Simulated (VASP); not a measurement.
# ZrHg (P4/mmm) in VASP: further runs

ZrHg is run at these levels: r2SCAN; tasks: single point.

Program: VASP 6.6.1. These are calculated values, not measurements. Logs are shortened: lines on timing, memory, paths and dates and some standing lists are left out, and cuts for length are marked.

### Step 1. The cell of the first run

The structure is tetragonal, space group P4/mmm (No. 123). Conventional cell: a = 3.076 Å, b = 3.076 Å, c = 4.207 Å, α = 90.00°, β = 90.00°, γ = 90.00°. Zr (site symmetry 4/mmm) has 8 Hg at 3.03 Å and 4 Zr at 3.08 Å within 4.0 Å. Within 4.0 Å of Hg (site symmetry 4/mmm) lie 8 Zr at 3.03 Å and 4 Hg at 3.08 Å.

### Step 2. Single point, r2SCAN

The input, POSCAR:

```
ZrHg
1.0
    3.0756565600      0.0000000000      0.0000000000
    0.0000000000      3.0756565600      0.0000000000
    0.0000000000      0.0000000000      4.2072970200
Zr Hg
1 1
Direct
    0.5000000000      0.5000000000      0.5000000000
    0.0000000000      0.0000000000      0.0000000000
```

The input, INCAR.step1:

```
SYSTEM = ZrHg
ALGO     = Normal         ! electronic algorithm
EDIFF    = 1E-4           ! SCF threshold, eV
ENCUT    = 520            ! plane-wave cutoff, eV
GGA      = PE             ! functional
ISMEAR   = -1             ! smearing method
LASPH    = .True.         ! aspherical terms in the spheres
LCHARG   = .False.        ! write CHGCAR
LREAL    = .False.        ! projectors in reciprocal space
LWAVE    = .True.         ! write WAVECAR
NBANDS   = 19             ! bands
NELM     = 80             ! most SCF steps
PREC     = Accurate       ! precision mode
SIGMA    = 0.1            ! smearing width, eV
```

The input, INCAR.step2:

```
SYSTEM = ZrHg
ALGO     = Normal         ! electronic algorithm
EDIFF    = 1E-6           ! SCF threshold, eV
ENCUT    = 520            ! plane-wave cutoff, eV
ISIF     = 2              ! what is computed and relaxed
ISMEAR   = -1             ! smearing method
ISTART   = 1            
LASPH    = .True.         ! aspherical terms in the spheres
LCHARG   = .False.        ! write CHGCAR
LMIXTAU  = .True.       
LREAL    = .False.        ! projectors in reciprocal space
LWAVE    = .False.        ! write WAVECAR
METAGGA  = R2SCAN         ! meta-GGA
NBANDS   = 19             ! bands
NELM     = 80             ! most SCF steps
PREC     = Accurate       ! precision mode
SIGMA    = 0.1            ! smearing width, eV
```

The input, KPOINTS:

```
k-points
0
Gamma
  11 11 8
  0 0 0
```

Potentials or basis: VASP PAW PBE potentials, release 64 (Zr_sv, Hg).

The run is started by

```
> cat potpaw_PBE.64/Zr_sv/POTCAR potpaw_PBE.64/Hg/POTCAR > POTCAR
> cp INCAR.step1 INCAR
> mpirun -np 1 vasp_std > vasp.out
> cp INCAR.step2 INCAR
> mpirun -np 1 vasp_std > vasp.out
```

OUTCAR:

```text
SYSTEM = ZrHg
   EDIFF = 1E-6
   ENCUT = 520
   ISIF = 2
   ISMEAR = -1
   ISTART = 1
   LASPH = .True.
   LREAL = .False.
   METAGGA = R2SCAN
   NELM = 80
   PREC = Accurate

 ion  position               nearest neighbor table
   1  0.500  0.500  0.500-   2 3.03   2 3.03   2 3.03   2 3.03   2 3.03   2 3.03   2 3.03   2 3.03

   2  0.000  0.000  0.000-   1 3.03   1 3.03   1 3.03   1 3.03   1 3.03   1 3.03   1 3.03   1 3.03

  LATTYP: Found a simple tetragonal cell.
 ALAT       =     3.0756565600
 C/A-ratio  =     1.3679345980

  Lattice vectors:

 A1 = (   3.0756565600,   0.0000000000,   0.0000000000)
 A2 = (   0.0000000000,   3.0756565600,   0.0000000000)
 A3 = (   0.0000000000,   0.0000000000,   4.2072970200)

Analysis of symmetry for initial positions (statically):
=====================================================================
 Subroutine PRICEL returns:
 Original cell was already a primitive cell.

 Routine SETGRP: Setting up the symmetry group for a
 simple tetragonal supercell.

 Subroutine GETGRP returns: Found 16 space group operations
 (whereof 16 operations were pure point group operations)
 out of a pool of 16 trial point group operations.

The static configuration has the point symmetry D_4h.

Analysis of symmetry for dynamics (positions and initial velocities):
=====================================================================
 Subroutine PRICEL returns:
 Original cell was already a primitive cell.

 Routine SETGRP: Setting up the symmetry group for a
 simple tetragonal supercell.

 Subroutine GETGRP returns: Found 16 space group operations
 (whereof 16 operations were pure point group operations)
 out of a pool of 16 trial point group operations.

The dynamic configuration has the point symmetry D_4h.

 Subroutine INISYM returns: Found 16 space group operations
 (whereof 16 operations are pure point group operations),
 and found     1 'primitive' translations

----------------------------------------------------------------------------------------

                                     Primitive cell

  volume of cell :      39.7996

  direct lattice vectors                    reciprocal lattice vectors
     3.075656560  0.000000000  0.000000000     0.325133831  0.000000000  0.000000000
     0.000000000  3.075656560  0.000000000     0.000000000  0.325133831  0.000000000
     0.000000000  0.000000000  4.207297020     0.000000000  0.000000000  0.237682292

  length of vectors
     3.075656560  3.075656560  4.207297020     0.325133831  0.325133831  0.237682292

  position of ions in fractional coordinates (direct lattice)
     0.500000000  0.500000000  0.500000000
     0.000000000  0.000000000  0.000000000

  ion indices of the primitive-cell ions
   primitive index   ion index
                 1           1
                 2           2

----------------------------------------------------------------------------------------

 KPOINTS: k-points

Automatic generation of k-mesh.
 Grid dimensions read from file:
 generate k-points for:   11   11    8

 Generating k-lattice:

  Cartesian coordinates                     Fractional coordinates (reciprocal lattice)
     0.029557621  0.000000000  0.000000000     0.090909091  0.000000000  0.000000000
     0.000000000  0.029557621  0.000000000     0.000000000  0.090909091  0.000000000
     0.000000000  0.000000000  0.029710287     0.000000000  0.000000000  0.125000000

  Length of vectors
     0.029557621  0.029557621  0.029710287

  Shift w.r.t. Gamma in fractional coordinates (k-lattice)
     0.000000000  0.000000000  0.000000000

 Subroutine IBZKPT returns following result:
 ===========================================

 Found    105 irreducible k-points:

 Following reciprocal coordinates:
            Coordinates               Weight
  0.000000  0.000000  0.000000      1.000000
  0.090909  0.000000  0.000000      4.000000
  0.181818  0.000000  0.000000      4.000000
  0.272727  0.000000  0.000000      4.000000
  0.363636  0.000000  0.000000      4.000000
  0.454545  0.000000  0.000000      4.000000
[... 16 lines left out ...]
  0.090909  0.000000  0.125000      8.000000
  0.181818  0.000000  0.125000      8.000000
 [... further k-points ...]
   k-points           NKPTS =    105   k-points in BZ     NKDIM =    105   number of bands    NBANDS=     19
   number of dos      NEDOS =    301   number of ions     NIONS =      2
   total plane-waves  NPLWV =  18432
   dimension x,y,z NGX =    24 NGY =   24 NGZ =   32
   dimension x,y,z NGXF=    48 NGYF=   48 NGZF=   64
   ions per type =               1   1
   NGX,Y,Z   is equivalent  to a cutoff of  12.97, 12.97, 12.64 a.u.
   NGXF,Y,Z  is equivalent  to a cutoff of  25.95, 25.95, 25.29 a.u.
 SYSTEM =  ZrHg
   PREC   = accura    normal or accurate (medium, high low for compatibility)
   ISTART =      1    job   : 0-new  1-cont  2-samecut
   ICHARG =      0    charge: 1-file 2-atom 10-const
   ISPIN  =      1    spin polarized calculation?
   LNONCOLLINEAR =      F non collinear calculations
   LSORBIT =      F    spin-orbit coupling
   LASPH  =      T    aspherical Exc in radial PAW
   ENCUT  =  520.0 eV  38.22 Ry    6.18 a.u.   5.72  5.72  7.82*2*pi/ulx,y,z
   NELM   =     80;   NELMIN=  2; NELMDL=  0     # of ELM steps
   EDIFF  = 0.1E-05   stopping-criterion for ELM
   LREAL  =      F    real-space projection
   EDIFFG = 0.1E-04   stopping-criterion for IOM
   NSW    =      0    number of steps for IOM
   IBRION =     -1    ionic relax: 0-MD 1-quasi-New 2-CG
   NFREE  =      0    steps in history (QN), initial steepest desc. (CG)
   ISIF   =      2    stress and relaxation
   ISYM   =      2    0-nonsym 1-usesym 2-fastsym
   POTIM  = 0.5000    time-step for ionic-motion
   TEBEG  =    0.0;   TEEND  =   0.0 temperature during run
   PSTRESS=    0.0 pullay stress
   NELECT =      24.0000    total number of electrons
   NUPDOWN=      -1.0000    fix difference up-down
   EMIN   =  10.00;   EMAX   =-10.00  energy-range for DOS
   EFERMI =   0.00;   METHOD = LEGACY
   ISMEAR =    -1;   SIGMA  =   0.10  broadening in eV -4-tet -1-fermi 0-gaus
   EFERMI_NEDOS =   21; number of points for ismear=-14 and -15
   IALGO  =     38    algorithm
   IMIX   =      4    mixing-type and parameters
     AMIX     =   0.40;   BMIX     =  1.00
     AMIX_MAG =   1.60;   BMIX_MAG =  1.00
  volume/ion in A,a.u.               =      19.90       134.29
  Fermi-wavevector in a.u.,A,eV,Ry     =   1.383096  2.613672 26.027323  1.912954
  Thomas-Fermi vector in A             =   2.507726
   LORBIT       =      0    0 simple, 1 ext, 2 COOP (PROOUT), +10 PAW based schemes
   METAGGA = R2SCAN    functional components
   LHFCALC =     F    Hartree Fock is set to
   AEXX    =    0.0000 exact exchange contribution
   IVDW    =     0    specifies the selected vdW correction
   LEPSILON=     F    determine dielectric tensor
   LRPA    =     F    only Hartree local field effects (RPA)
 non-spin polarized calculation
  energy-cutoff  :      520.00
  volume of cell :       39.80
 maximum number of plane-waves:      1096
 NGX is ok and might be reduce to    24
   NGX = 11   NGY = 11   NGZ = 15

 number of electron      23.9999999 magnetization

 Free energy of the ion-electron system (eV)
  ---------------------------------------------------
  ext. energy  EPLUGINS =         0.00000000
  ---------------------------------------------------
  free energy    TOTEN  =       -72.54547611 eV

  energy without entropy =      -72.49144849  energy(sigma->0) =      -72.51846230

 E-fermi :   7.6256     XC(G=0): -12.8199

 val. band max:        7.6188695062   @ k =   0.2727   0.0909   0.5000
 cond. band min:       7.6306116036   @ k =   0.3636   0.0000   0.3750
 fundamental gap:      0.0117420974
 Fermi energy:         7.6256249166

 k-point     1 :       0.0000    0.0000    0.0000
  band No.  band energies     occupation
      1     -42.9537      2.00000
      2     -20.4568      2.00000
      3     -19.8572      2.00000
      4     -19.8572      2.00000
      5      -2.0186      2.00000
      6      -1.3699      2.00000
[... 11 lines left out ...]
     18      16.3279      0.00000
     19      17.0070      0.00000

 k-point     2 :       0.0909    0.0000    0.0000
  band No.  band energies     occupation
      1     -42.9471      2.00000
      2     -20.4501      2.00000
      3     -19.9255      2.00000
      4     -19.8518      2.00000
      5      -1.8477      2.00000
      6      -1.2899      2.00000
[... 11 lines left out ...]
     18      16.8219      0.00000
     19      17.5580      0.00000

 k-point     3 :       0.1818    0.0000    0.0000
  band No.  band energies     occupation
      1     -42.9293      2.00000
      2     -20.4322      2.00000
      3     -20.1052      2.00000
      4     -19.8372      2.00000
      5      -1.4939      2.00000
      6      -0.9285      2.00000
[... 11 lines left out ...]
     18      17.6189      0.00000
     19      17.9724      0.00000

 k-point     4 :       0.2727    0.0000    0.0000
  band No.  band energies     occupation
      1     -42.9060      2.00000
      2     -20.4086      2.00000
      3     -20.3333      2.00000
      4     -19.8180      2.00000
      5      -1.2742      2.00000
      6      -0.4674      2.00000
[... 11 lines left out ...]
     18      17.2365      0.00000
     19      19.4618      0.00000

 k-point     5 :       0.3636    0.0000    0.0000
  band No.  band energies     occupation
      1     -42.8843      2.00000
      2     -20.5364      2.00000
      3     -20.3867      2.00000
      4     -19.8002      2.00000
      5      -1.1417      2.00000
      6      -0.5346      2.00000
[... 11 lines left out ...]
     18      16.5694      0.00000
     19      20.4046      0.00000
[... 334 lines left out ...]
      2     -20.5311      2.00000
      3     -20.5287      2.00000
      4     -20.2746      2.00000
      5      -1.3589      2.00000
      6      -0.9514      2.00000
[... 11 lines left out ...]
     18      14.7389      0.00000
     19      17.6200      0.00000

 k-point    22 :       0.0000    0.0000    0.1250
  band No.  band energies     occupation
      1     -42.9533      2.00000
      2     -20.4664      2.00000
      3     -19.8575      2.00000
      4     -19.8575      2.00000
      5      -1.8935      2.00000
      6      -1.3570      2.00000
[... 11 lines left out ...]
     18      16.8880      0.00000
     19      17.8150      0.00000

 k-point    23 :       0.0909    0.0000    0.1250
  band No.  band energies     occupation
      1     -42.9467      2.00000
      2     -20.4593      2.00000
      3     -19.9255      2.00000
      4     -19.8520      2.00000
      5      -1.7362      2.00000
      6      -1.2754      2.00000
[... 11 lines left out ...]
     18      17.3015      0.00000
     19      18.3215      0.00000

 k-point    24 :       0.1818    0.0000    0.1250
  band No.  band energies     occupation
      1     -42.9290      2.00000
      2     -20.4402      2.00000
      3     -20.1044      2.00000
      4     -19.8372      2.00000
      5      -1.4486      2.00000
      6      -0.8931      2.00000
[... 11 lines left out ...]
     18      18.3068      0.00000
     19      18.4782      0.00000

 [... further k-points ...]

------------------------ aborting loop because EDIFF is reached ----------------------------------------

  FORCE on cell =-STRESS in cart. coord.  units (eV):
  Direction    XX          YY          ZZ          XY          YZ          ZX
  --------------------------------------------------------------------------------------
  -------------------------------------------------------------------------------------
  Total        2.0385294      2.0385294      2.1304622      0.0000000      0.0000000      0.0000000
  in kB       82.0632479     82.0632479     85.7641059      0.0000000      0.0000000      0.0000000
  external PRESSURE =      83.2968672 kB  Pullay stress =       0.0000000 kB

 VOLUME and BASIS-vectors are now :
 -----------------------------------------------------------------------------
  energy-cutoff  :      520.00
  volume of cell :       39.80
      direct lattice vectors                 reciprocal lattice vectors
     3.075656560  0.000000000  0.000000000     0.325133831  0.000000000  0.000000000
     0.000000000  3.075656560  0.000000000     0.000000000  0.325133831  0.000000000
     0.000000000  0.000000000  4.207297020     0.000000000  0.000000000  0.237682292

 POSITION                                       TOTAL-FORCE (eV/Angst)
 -----------------------------------------------------------------------------------
      1.53783      1.53783      2.10365         0.000000      0.000000      0.000000
      0.00000      0.00000      0.00000         0.000000      0.000000      0.000000
 -----------------------------------------------------------------------------------
    total drift:                                0.000000      0.000000     -0.000000

  FREE ENERGIE OF THE ION-ELECTRON SYSTEM (eV)
  ---------------------------------------------------
  free  energy   TOTEN  =       -72.5454761075 eV

  energy  without entropy=      -72.4914484870  energy(sigma->0) =      -72.51846230
```

Wall time 65 s (1 thread of Intel Xeon 6975P-C (Granite Rapids), shared host); peak memory 0.22 GiB.

Results:

```yaml
Free_energy: -72.5455 eV
Pressure: 8.3 GPa
Band_gap_on_the_k_mesh: zero (band 12 reaches 8.50 eV, above the bottom of band 13 at 6.99 eV)
```

Caveat: the PAW data sets were made with another functional, which shifts forces and pressure a little; spin-orbit coupling is left out, which moves the levels of the heavy elements.

[end of part 1 of 2]
